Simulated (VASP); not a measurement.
# LiRh (P-6m2) in VASP: electric field gradients with r2SCAN

Aim: the electric field gradients of LiRh with r2SCAN.

All numbers are computed with VASP 6.6.1; they aren't measurements. Logs are shortened: lines on timing, memory, paths and dates and some standing lists are left out, and cuts for length are marked.

### Step 1. The cell of the first run

The structure is hexagonal, space group P-6m2 (No. 187). The conventional cell has a = 2.652 Å, b = 2.652 Å, c = 4.327 Å, α = 90.00°, β = 90.00°, γ = 120.00°. Li (site symmetry -6m2) has 6 Rh at 2.65 Å and 6 Li at 2.65 Å within 3.5 Å. Within 3.5 Å of Rh (site symmetry -6m2) lie 6 Li at 2.65 Å and 6 Rh at 2.65 Å.

### Step 2. Electric field gradients, r2SCAN, collinear spin, ferromagnetic start

File POSCAR:

```
LiRh
1.0
    2.6523004602      0.0000000000      0.0000000000
   -1.3261502301      2.2969595770      0.0000000000
    0.0000000000      0.0000000000      4.3266044100
Li Rh
1 1
Direct
    0.0000000000      0.0000000000      0.5000000000
    0.6666666667      0.3333333333      0.0000000000
```

File INCAR.step1:

```
PREC = Accurate
ENCUT = 520
ISMEAR = -1
SIGMA = 0.08
LREAL = False
LASPH = True
NELM = 150
ISPIN = 2
MAGMOM = 0 1
LMAXMIX = 4
NBANDS = 20
GGA = PE
ALGO = Normal
EDIFF = 1E-4
LWAVE = True
LCHARG = False
```

File INCAR.step2:

```
PREC = Accurate
ENCUT = 520
EDIFF = 1E-8
ISMEAR = -1
SIGMA = 0.08
LREAL = False
LASPH = True
NELM = 150
ALGO = Normal
ISIF = 2
LWAVE = False
LCHARG = False
ISPIN = 2
MAGMOM = 0 1
LORBIT = 11
LMAXMIX = 4
METAGGA = R2SCAN
LMIXTAU = True
LEFG = True
NBANDS = 20
ISTART = 1
```

File KPOINTS:

```
Automatic mesh
0
Gamma
  16 16 9
```

Potentials or basis: VASP PAW PBE potentials, release 64 (Li_sv, Rh_pv).

Run with:

```sh
$ cat potpaw_PBE.64/Li_sv/POTCAR potpaw_PBE.64/Rh_pv/POTCAR > POTCAR
$ cp INCAR.step1 INCAR
$ mpirun -np 1 vasp_std > vasp.out
$ cp INCAR.step2 INCAR
$ mpirun -np 1 vasp_std > vasp.out
```

OUTCAR:

```text
PREC = Accurate
   ENCUT = 520
   EDIFF = 1E-8
   ISMEAR = -1
   LREAL = False
   LASPH = True
   NELM = 150
   ISIF = 2
   ISPIN = 2
   LORBIT = 11
   METAGGA = R2SCAN
   ISTART = 1

 ion  position               nearest neighbor table
   1  0.000  0.000  0.500-   2 2.65   2 2.65   2 2.65   2 2.65   2 2.65   2 2.65
   2  0.667  0.333  0.000-   1 2.65   1 2.65   1 2.65   1 2.65   1 2.65   1 2.65

  LATTYP: Found a hexagonal cell.
 ALAT       =     2.6523004602
 C/A-ratio  =     1.6312648114

  Lattice vectors:

 A1 = (   2.6523004602,   0.0000000000,   0.0000000000)
 A2 = (  -1.3261502301,   2.2969595770,   0.0000000000)
 A3 = (   0.0000000000,   0.0000000000,   4.3266044100)

Analysis of symmetry for initial positions (statically):
=====================================================================
 Subroutine PRICEL returns:
 Original cell was already a primitive cell.

 Routine SETGRP: Setting up the symmetry group for a
 hexagonal supercell.

 Subroutine GETGRP returns: Found 12 space group operations
 (whereof 12 operations were pure point group operations)
 out of a pool of 24 trial point group operations.

The static configuration has the point symmetry D_3h.

Analysis of symmetry for dynamics (positions and initial velocities):
=====================================================================
 Subroutine PRICEL returns:
 Original cell was already a primitive cell.

 Routine SETGRP: Setting up the symmetry group for a
 hexagonal supercell.

 Subroutine GETGRP returns: Found 12 space group operations
 (whereof 12 operations were pure point group operations)
 out of a pool of 24 trial point group operations.

The dynamic configuration has the point symmetry D_3h.

Analysis of structural, dynamic, and magnetic symmetry:
=====================================================================
 Subroutine PRICEL returns:
 Original cell was already a primitive cell.

 Routine SETGRP: Setting up the symmetry group for a
 hexagonal supercell.

 Subroutine GETGRP returns: Found 12 space group operations
 (whereof 12 operations were pure point group operations)
 out of a pool of 24 trial point group operations.

The overall configuration has the point symmetry D_3h.

 Subroutine INISYM returns: Found 12 space group operations
 (whereof 12 operations are pure point group operations),
 and found     1 'primitive' translations

----------------------------------------------------------------------------------------

                                     Primitive cell

  volume of cell :      26.3587

  direct lattice vectors                    reciprocal lattice vectors
     2.652300460  0.000000000  0.000000000     0.377031190  0.217679059  0.000000000
    -1.326150230  2.296959577  0.000000000     0.000000000  0.435358119  0.000000000
     0.000000000  0.000000000  4.326604410     0.000000000  0.000000000  0.231128133

  length of vectors
     2.652300460  2.652300460  4.326604410     0.435358119  0.435358119  0.231128133

  position of ions in fractional coordinates (direct lattice)
     0.000000000  0.000000000  0.500000000
     0.666666667  0.333333333  0.000000000

  ion indices of the primitive-cell ions
   primitive index   ion index
                 1           1
                 2           2

----------------------------------------------------------------------------------------

 KPOINTS: Automatic mesh

Automatic generation of k-mesh.
 Grid dimensions read from file:
 generate k-points for:   16   16    9

 Generating k-lattice:

  Cartesian coordinates                     Fractional coordinates (reciprocal lattice)
     0.023564449  0.013604941  0.000000000     0.062500000  0.000000000  0.000000000
     0.000000000  0.027209882  0.000000000     0.000000000  0.062500000  0.000000000
     0.000000000  0.000000000  0.025680904     0.000000000  0.000000000  0.111111111

  Length of vectors
     0.027209882  0.027209882  0.025680904

  Shift w.r.t. Gamma in fractional coordinates (k-lattice)
     0.000000000  0.000000000  0.000000000

 Subroutine IBZKPT returns following result:
 ===========================================

 Found    150 irreducible k-points:

 Following reciprocal coordinates:
            Coordinates               Weight
  0.000000  0.000000  0.000000      1.000000
  0.062500 -0.000000  0.000000      6.000000
  0.125000 -0.000000  0.000000      6.000000
  0.187500  0.000000  0.000000      6.000000
  0.250000 -0.000000  0.000000      6.000000
  0.312500  0.000000  0.000000      6.000000
[... 16 lines left out ...]
  0.187500  0.187500  0.000000      6.000000
  0.250000  0.187500  0.000000     12.000000
 [... further k-points ...]
   k-points           NKPTS =    150   k-points in BZ     NKDIM =    150   number of bands    NBANDS=     20
   number of dos      NEDOS =    301   number of ions     NIONS =      2
   total plane-waves  NPLWV =  12800
   dimension x,y,z NGX =    20 NGY =   20 NGZ =   32
   dimension x,y,z NGXF=    40 NGYF=   40 NGZF=   64
   ions per type =               1   1
   NGX,Y,Z   is equivalent  to a cutoff of  12.54, 12.54, 12.30 a.u.
   NGXF,Y,Z  is equivalent  to a cutoff of  25.07, 25.07, 24.59 a.u.
 SYSTEM =  unknown system
   PREC   = accura    normal or accurate (medium, high low for compatibility)
   ISTART =      1    job   : 0-new  1-cont  2-samecut
   ICHARG =      0    charge: 1-file 2-atom 10-const
   ISPIN  =      2    spin polarized calculation?
   LNONCOLLINEAR =      F non collinear calculations
   LSORBIT =      F    spin-orbit coupling
   LASPH  =      T    aspherical Exc in radial PAW
   ENCUT  =  520.0 eV  38.22 Ry    6.18 a.u.   4.93  4.93  8.04*2*pi/ulx,y,z
   NELM   =    150;   NELMIN=  2; NELMDL=  0     # of ELM steps
   EDIFF  = 0.1E-07   stopping-criterion for ELM
   LREAL  =      F    real-space projection
   EDIFFG = 0.1E-06   stopping-criterion for IOM
   NSW    =      0    number of steps for IOM
   IBRION =     -1    ionic relax: 0-MD 1-quasi-New 2-CG
   NFREE  =      0    steps in history (QN), initial steepest desc. (CG)
   ISIF   =      2    stress and relaxation
   ISYM   =      2    0-nonsym 1-usesym 2-fastsym
   POTIM  = 0.5000    time-step for ionic-motion
   TEBEG  =    0.0;   TEEND  =   0.0 temperature during run
   PSTRESS=    0.0 pullay stress
   NELECT =      18.0000    total number of electrons
   NUPDOWN=      -1.0000    fix difference up-down
   EMIN   =  10.00;   EMAX   =-10.00  energy-range for DOS
   EFERMI =   0.00;   METHOD = LEGACY
   ISMEAR =    -1;   SIGMA  =   0.08  broadening in eV -4-tet -1-fermi 0-gaus
   EFERMI_NEDOS =   21; number of points for ismear=-14 and -15
   IALGO  =     38    algorithm
   IMIX   =      4    mixing-type and parameters
     AMIX     =   0.40;   BMIX     =  1.00
     AMIX_MAG =   1.60;   BMIX_MAG =  1.00
  volume/ion in A,a.u.               =      13.18        88.94
  Fermi-wavevector in a.u.,A,eV,Ry     =   1.441644  2.724311 28.277482  2.078336
  Thomas-Fermi vector in A             =   2.560253
   LORBIT       =     11    0 simple, 1 ext, 2 COOP (PROOUT), +10 PAW based schemes
   METAGGA = R2SCAN    functional components
   LHFCALC =     F    Hartree Fock is set to
   AEXX    =    0.0000 exact exchange contribution
   IVDW    =     0    specifies the selected vdW correction
   LEPSILON=     F    determine dielectric tensor
   LRPA    =     F    only Hartree local field effects (RPA)
 spin polarized calculation
  energy-cutoff  :      520.00
  volume of cell :       26.36
 maximum number of plane-waves:       734
 NGX is ok and might be reduce to    20
   NGX =  9   NGY =  9   NGZ = 17

 number of electron      18.0000011 magnetization       0.0000200

 number of electron      18.0000011 magnetization      -0.0000025

 Free energy of the ion-electron system (eV)
  ---------------------------------------------------
  ext. energy  EPLUGINS =         0.00000000
  ---------------------------------------------------
  free energy    TOTEN  =       -26.90506315 eV

  energy without entropy =      -26.86856012  energy(sigma->0) =      -26.88681163

 E-fermi :   6.5742     XC(G=0): -12.1100

 val. band max:        6.5724809934   @ k =   0.1250   0.0625   0.4444
 cond. band min:       6.5785995691   @ k =   0.3750   0.0000   0.1111
 fundamental gap:      0.0061185757
 Fermi energy:         6.5741647066

 spin component 1

 k-point     1 :       0.0000    0.0000    0.0000
  band No.  band energies     occupation
      1     -40.5377      1.00000
      2     -40.5374      1.00000
      3     -40.5374      1.00000
      4     -40.4361      1.00000
      5       0.3915      1.00000
      6       2.8094      1.00000
[... 12 lines left out ...]
     19      29.9833      0.00000
     20      32.7989      0.00000
[... 507 lines left out ...]
 k-point    24 :       0.2500    0.1875    0.0000
  band No.  band energies     occupation
      1     -41.0772      1.00000
      2     -40.7679      1.00000
      3     -40.4472      1.00000
      4     -40.3790      1.00000
      5       2.9017      1.00000
      6       3.4029      1.00000
[... 12 lines left out ...]
     19      27.3798      0.00000
     20      32.3272      0.00000

 [... further k-points ...]

 spin component 2

 k-point     1 :       0.0000    0.0000    0.0000
  band No.  band energies     occupation
      1     -40.5377      1.00000
      2     -40.5375      1.00000
      3     -40.5374      1.00000
      4     -40.4361      1.00000
      5       0.3915      1.00000
      6       2.8094      1.00000
[... 12 lines left out ...]
     19      29.9833      0.00000
     20      32.7938      0.00000
[... 507 lines left out ...]
 k-point    24 :       0.2500    0.1875    0.0000
  band No.  band energies     occupation
      1     -41.0772      1.00000
      2     -40.7679      1.00000
      3     -40.4472      1.00000
      4     -40.3790      1.00000
      5       2.9017      1.00000
      6       3.4029      1.00000
[... 12 lines left out ...]
     19      27.3798      0.00000
     20      32.3272      0.00000

 [... further k-points ...]

------------------------ aborting loop because EDIFF is reached ----------------------------------------

  FORCE on cell =-STRESS in cart. coord.  units (eV):
  Direction    XX          YY          ZZ          XY          YZ          ZX
  --------------------------------------------------------------------------------------
  -------------------------------------------------------------------------------------
  Total       -0.1575467     -0.1575467     -0.0368838      0.0000000      0.0000000      0.0000000
  in kB       -9.5762746     -9.5762746     -2.2419325      0.0000000      0.0000000      0.0000000
  external PRESSURE =      -7.1314939 kB  Pullay stress =       0.0000000 kB

 VOLUME and BASIS-vectors are now :
 -----------------------------------------------------------------------------
  energy-cutoff  :      520.00
  volume of cell :       26.36
      direct lattice vectors                 reciprocal lattice vectors
     2.652300460  0.000000000  0.000000000     0.377031190  0.217679059  0.000000000
    -1.326150230  2.296959577  0.000000000     0.000000000  0.435358119  0.000000000
     0.000000000  0.000000000  4.326604410     0.000000000  0.000000000  0.231128133

 POSITION                                       TOTAL-FORCE (eV/Angst)
 -----------------------------------------------------------------------------------
      0.00000      0.00000      2.16330        -0.000000      0.000000      0.000000
      1.32615      0.76565      0.00000         0.000000      0.000000      0.000000
 -----------------------------------------------------------------------------------
    total drift:                               -0.000000      0.000000      0.000000

  FREE ENERGIE OF THE ION-ELECTRON SYSTEM (eV)
  ---------------------------------------------------
  free  energy   TOTEN  =       -26.9050631474 eV

  energy  without entropy=      -26.8685601218  energy(sigma->0) =      -26.88681163

 Electric field gradients (V/A^2)
---------------------------------------------------------------------
 ion       V_xx      V_yy      V_zz      V_xy      V_xz      V_yz
---------------------------------------------------------------------
   1       0.808     0.804    -1.612    -0.004     0.000     0.000
   2      -7.279    -7.280    14.560    -0.001     0.000    -0.000
---------------------------------------------------------------------

 Electric field gradients after diagonalization (V/A^2)
 (convention: |V_zz| > |V_xx| > |V_yy|)
----------------------------------------------------------------------
 ion       V_xx      V_yy      V_zz     asymmetry (V_yy - V_xx)/ V_zz
----------------------------------------------------------------------
   1       0.811     0.801    -1.612       0.006
   2      -7.281    -7.279    14.560       0.000
----------------------------------------------------------------------

           NMR quadrupolar parameters

 Cq : quadrupolar parameter    Cq=e*Q*V_zz/h
 eta: asymmetry parameters     (V_yy - V_xx)/ V_zz
 Q  : nuclear electric quadrupole moment in mb (millibarn)
----------------------------------------------------------------------
 ion       Cq(MHz)       eta       Q (mb)
----------------------------------------------------------------------
   1      -0.004       0.006       1.000
   2       0.035       0.000       1.000
----------------------------------------------------------------------

 total charge

# of ion       s       p       d       tot
------------------------------------------
    1        2.035   0.031   0.000   2.066
    2        0.462   6.220   7.168  13.850
--------------------------------------------------
tot          2.498   6.250   7.168  15.916

 magnetization (x)

# of ion       s       p       d       tot
------------------------------------------
    1        0.000   0.000   0.000   0.000
    2        0.000   0.000  -0.000  -0.000
--------------------------------------------------
tot          0.000   0.000  -0.000  -0.000
```

Run time: 5 min. Hardware: 1 thread of Intel Xeon 6975P-C (Granite Rapids), shared host; peak memory 0.24 GiB.

Results:

* Free energy: -26.9051 eV
* Band gap on the k mesh: zero (filled and empty bands overlap)
* Net moment: 0.00 μB per cell
* Largest electric field gradient by atom: Li -1.6; Rh +14.6 V/Å²
* Valence electrons inside the program's atomic spheres: Li 2.07; Rh 13.85

Levels at points of the mesh, in eV from the Fermi level:
Spin up:
```tsv
k point	band 7	band 8	band 9	band 10	band 11	band 12
(0.00, 0.00, 0.00)	-2.17	-2.17	0.26	0.26	0.79	8.30
(0.50, 0.00, 0.00)	-2.11	-0.47	1.56	1.68	5.28	8.48
```
Spin down:
```
           k point  band 5  band 6  band 7  band 8  band 9  band 10  band 11  band 12  band 13  band 14
(0.00, 0.00, 0.00)   -6.18   -3.76   -2.17   -2.17    0.26     0.26     0.79     8.30    18.41    18.45
(0.50, 0.00, 0.00)   -5.05   -3.74   -2.11   -0.47    1.56     1.68     5.28     8.48    11.02    13.24
```

Electric field gradients, principal values (V/Å²):
```csv
atom,least,middle,greatest (by size)
1 Li,0.801,0.811,-1.612
2 Rh,-7.279,-7.281,14.560
```

Caveat: the cutoff is under 1.25 times the usual one of these potentials, so pressure, stress and relaxed cells hold a basis-set (Pulay) error; without QUAD_EFG the Cq values of the log hold for a quadrupole moment of 1 mb, not for the nuclei; the PAW data sets were made with another functional, which shifts forces and pressure a little.
